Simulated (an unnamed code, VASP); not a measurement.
# SiC (Moissanite) in two plane-wave programs, part 3 of 3

Aim: how closely do two programs agree when they are given the same cell, functional and k mesh?

VASP 6.6.1 and the unnamed code.

So far: The structure; the unnamed code: zone-centre phonons, LDA; VASP: zone-centre phonons, LDA; Side by side.

**5. VASP: relaxation of cell and atoms, PBEsol with D3(BJ)**

Level of this step: PBEsol with D3(BJ); plane waves and PAW (Si, C) (VASP).

The relaxed volume is the usual yardstick between codes: its relative difference is about their pressure difference at one cell divided by the bulk modulus. The cell compared in this pair holds 40.72 Å³, against 40.65 Å³ for the pair before.

INCAR reads:

```
SYSTEM = SiC
PREC = Accurate
ENCUT = 520
EDIFF = 1E-07
NELM = 100
ISMEAR = 0
SIGMA = 0.03
LREAL = .FALSE.
ALGO = Normal
GGA = PS
IVDW = 12
NBANDS = 14
LORBIT = 11
LWAVE = .FALSE.
LCHARG = .FALSE.
KPAR = 8
IBRION = 2
NSW = 50
ISIF = 3
EDIFFG = -0.002
```

POSCAR reads:

```
SiC
1.0
    3.0601711956      0.0000000000      0.0000000000
   -1.5300855978      2.6501859953      0.0000000000
    0.0000000000      0.0000000000      5.0210700615
Si C
2 2
Direct
    0.6666666667      0.3333333333      0.5046006643
    0.3333333333      0.6666666667      0.0046006643
    0.6666666667      0.3333333333      0.8803993357
    0.3333333333      0.6666666667      0.3803993357
```

KPOINTS reads:

```
Automatic mesh
0
Gamma
12 12 6
0 0 0
```

PAW data sets: Si and C (PBE family, release 64).

The run is started by

```console
> mpirun -np 8 vasp_std
```

Numbers of over 12 decimals in the logs are rounded to 6 here.

The program printed:

```text
[banner, memory and clock lines left out]
running    8 mpi-ranks, on    1 nodes
[...]
[... a notice as in an earlier step ...]

|                                                                             |
|               ----> ADVICE to this user running VASP <----                  |
|                                                                             |
|     You enforced a specific xc type in the INCAR file but a different       |
|     [... a line on the potential file left out ...]
|     I HOPE YOU KNOW WHAT YOU ARE DOING!                                     |
|                                                                             |

 LDA part: xc-table for (Slater+PW92), standard interpolation
 POSCAR, INCAR and KPOINTS ok, starting setup
[...]
entering main loop
       N       E                     dE             d eps       ncg     rms          rms(c)
DAV:   1     0.284265628586E+02    0.28427E+02   -0.73446E+03  2128   0.103E+03
DAV:   2    -0.326729059878E+02   -0.61099E+02   -0.55580E+02  2896   0.172E+02
DAV:   3    -0.354874669096E+02   -0.28146E+01   -0.28003E+01  2962   0.353E+01
DAV:   4    -0.355132551613E+02   -0.25788E-01   -0.25784E-01  2338   0.404E+00
[...]
DAV:  12    -0.318135313196E+02   -0.21703E-06   -0.23241E-06  2650   0.105E-02    0.289E-03
DAV:  13    -0.318135314567E+02   -0.13711E-06   -0.31962E-07  2736   0.342E-03    0.180E-03
DAV:  14    -0.318135314481E+02    0.85711E-08   -0.12133E-08  1412   0.854E-04
   1 F= -.32797417E+02 E0= -.32797417E+02  d E =-.327974E+02
[...]
reached required accuracy - stopping structural energy minimisation
```

OUTCAR, selected parts (step 5):

```text
 Edisp (eV)   -0.98389

  Total       0.00455     0.00455     0.00354    -0.00000     0.00000     0.00000
  in kB       0.17905     0.17905     0.13932    -0.00000     0.00000     0.00000
  external pressure =        0.17 kB  Pullay stress =        0.00 kB

 POSITION                                       TOTAL-FORCE (eV/Angst)
 -----------------------------------------------------------------------------------
      1.53009      0.88340      2.53364         0.000000     -0.000000      0.000241
     -0.00000      1.76679      0.02310        -0.000000      0.000000      0.000241
      1.53009      0.88340      4.42055        -0.000000     -0.000000     -0.000241
     -0.00000      1.76679      1.91001        -0.000000     -0.000000     -0.000241
 -----------------------------------------------------------------------------------
    total drift:                               -0.000000      0.000000     -0.000091

  FREE ENERGIE OF THE ION-ELECTRON SYSTEM (eV)
  ---------------------------------------------------
  free  energy   TOTEN  =       -32.7974172526 eV

  energy  without entropy=      -32.7974172526  energy(sigma->0) =      -32.79741725

 reached required accuracy - stopping structural energy minimisation

[... 1 part as in an earlier step ...]

[... 2 further parts left out ...]
[key lines of the parts left out:]
E-fermi :   8.5702
```

The run keeps the 12 symmetry operations of its start, so it cannot find a distortion of lower symmetry.

**6. The unnamed code: relaxation of cell and atoms, PBEsol with D3(BJ)**

The same cell, functional, mesh and smearing now go to the unnamed code, which takes its cutoff from its data sets.

The cell comes out of the VASP series on this material, whose earlier steps may have relaxed, scaled or displaced it; both programs get it as it stands.

input.yaml reads:

```yaml
crystal:
  lattice:
    - [3.0601711956, 0.0, 0.0]
    - [-1.5300855978, 2.6501859953, 0.0]
    - [0.0, 0.0, 5.0210700615]
  atoms:
    - { symbol: Si, position: [0.6666666667, 0.3333333333, 0.5046006643] }
    - { symbol: Si, position: [0.3333333333, 0.6666666667, 0.0046006643] }
    - { symbol: C, position: [0.6666666667, 0.3333333333, 0.8803993357] }
    - { symbol: C, position: [0.3333333333, 0.6666666667, 0.3803993357] }
hamiltonian:
  xc: pbesol
  pseudopotentials: { kind: paw }
  dispersion: d3bj
kpoints:
  mp_grid: { grid: [12, 12, 6] }
scf:
  occupations: { method: gaussian, width: 0.03 }
relax:
  f_tol: 0.01
  max_steps: 60
  cell: { stress_tol: 0.05 }
output:
  forces: true
  stress: true
  write_density: true
  write_potential: true
  elf: true
  volumetric_format: npy
```

The run is started by

```console
> dft run input.yaml --threads 4 --pin off --max-ram 9216MiB --backend cpu --events-out ev --progress --plain --runs-dir out
```

The program printed:

```text
[...]
Crystal: 4 atoms, lattice volume = 40.721 Å³
Basis set: ecut = 420 eV, 785 PW (Γ), exchange–correlation on 48×48×72 points (8 copies of the dense FFT grid, shifted against one another)
Bands: 12, of which v1, the nominal top of the filled ones, is band 8 counted from 1 (7 counted from 0)
Symmetry: 12 space group operations
[...]
k-points: 76 of 864 (time reversal used)
[...]
cell:  # Å, volume = 40.6584 Å³
    - [3.058614, 0, 0]
    - [-1.529307, 2.648837, 0]
    - [0, 0, 5.018454]
  atoms:
    - { symbol: Si, position: [0.666667, 0.333333, 0.504597] }
    - { symbol: Si, position: [0.333333, 0.666667, 0.00459736] }
    - { symbol: C, position: [0.666667, 0.333333, 0.880403] }
    - { symbol: C, position: [0.333333, 0.666667, 0.380403] }
[key lines of the parts left out:]
SCF converged after 5 iterations
Free energy (F): -1738.381716 eV
Fermi energy:    10.837524 eV
P = ⅓ Tr σ = -0.0035 GPa (-0.035 kbar)
```

The job ended after 4.3 s (4 threads of Arm Neoverse V1, shared host; peak memory 0.38 GiB; 16 s of CPU time).

**7. Comparison**

What differs besides the data sets and the points named for the pairs above, as far as they apply: both relaxations stop at a tolerance, which leaves soft axes loose, and VASP keeps its plane-wave basis; the unnamed code makes its cores anew for this functional, VASP keeps those of its PBE data sets; VASP leaves aspherical gradient terms in its spheres out (LASPH is not set), the unnamed code keeps them; the unnamed code adds a Pulay correction to the stress that steers its cell, VASP none. Total energies have different zeros and are not compared.

Both answers:

| quantity | unnamed code | VASP | difference |
| --- | --- | --- | --- |
| volume (Å³) | 40.66 | 40.72 | -0.15 % |
| edge a after relaxation, in the typed setting (Å) | 3.059 | 3.060 | -0.05 % |
| edge c after relaxation, in the typed setting (Å) | 5.019 | 5.021 | -0.05 % |

The walks stopped with 0.00 GPa left in the unnamed code and 0.02 GPa in VASP; each walk ends within a tolerance, so the volume difference is uncertain by about these residues over the bulk modulus, most in soft cells.

**8. What came out**

| Property | Result |
| --- | --- |
| difference in mode 12 (zone-centre phonons, LDA) | -0.12 % |
| difference in volume (relaxation of cell and atoms, PBEsol with D3(BJ)) | -0.15 % |

The difference in volume is -0.15 % (relaxation of cell and atoms, PBEsol with D3(BJ)), within the 1.2 % picked in this series as the mark of a large difference, as far as the stopping tolerances let one tell. 1 further run on this material is not shown. How closely two codes agree says nothing of how well the functional describes the real material.

[Lines on the potential files, build, host, timing and source positions are cut from VASP's logs without a mark.]

[Logs are printed without paths, hosts, clocks, repeated set-up lines and the standing remarks that a program may print on its own settings, such as how far it seeks lower states.]

[Hosts, paths, dates, database ids (printed as entryN), source tags and the programs' standing remarks are cut or masked in the printed files.]
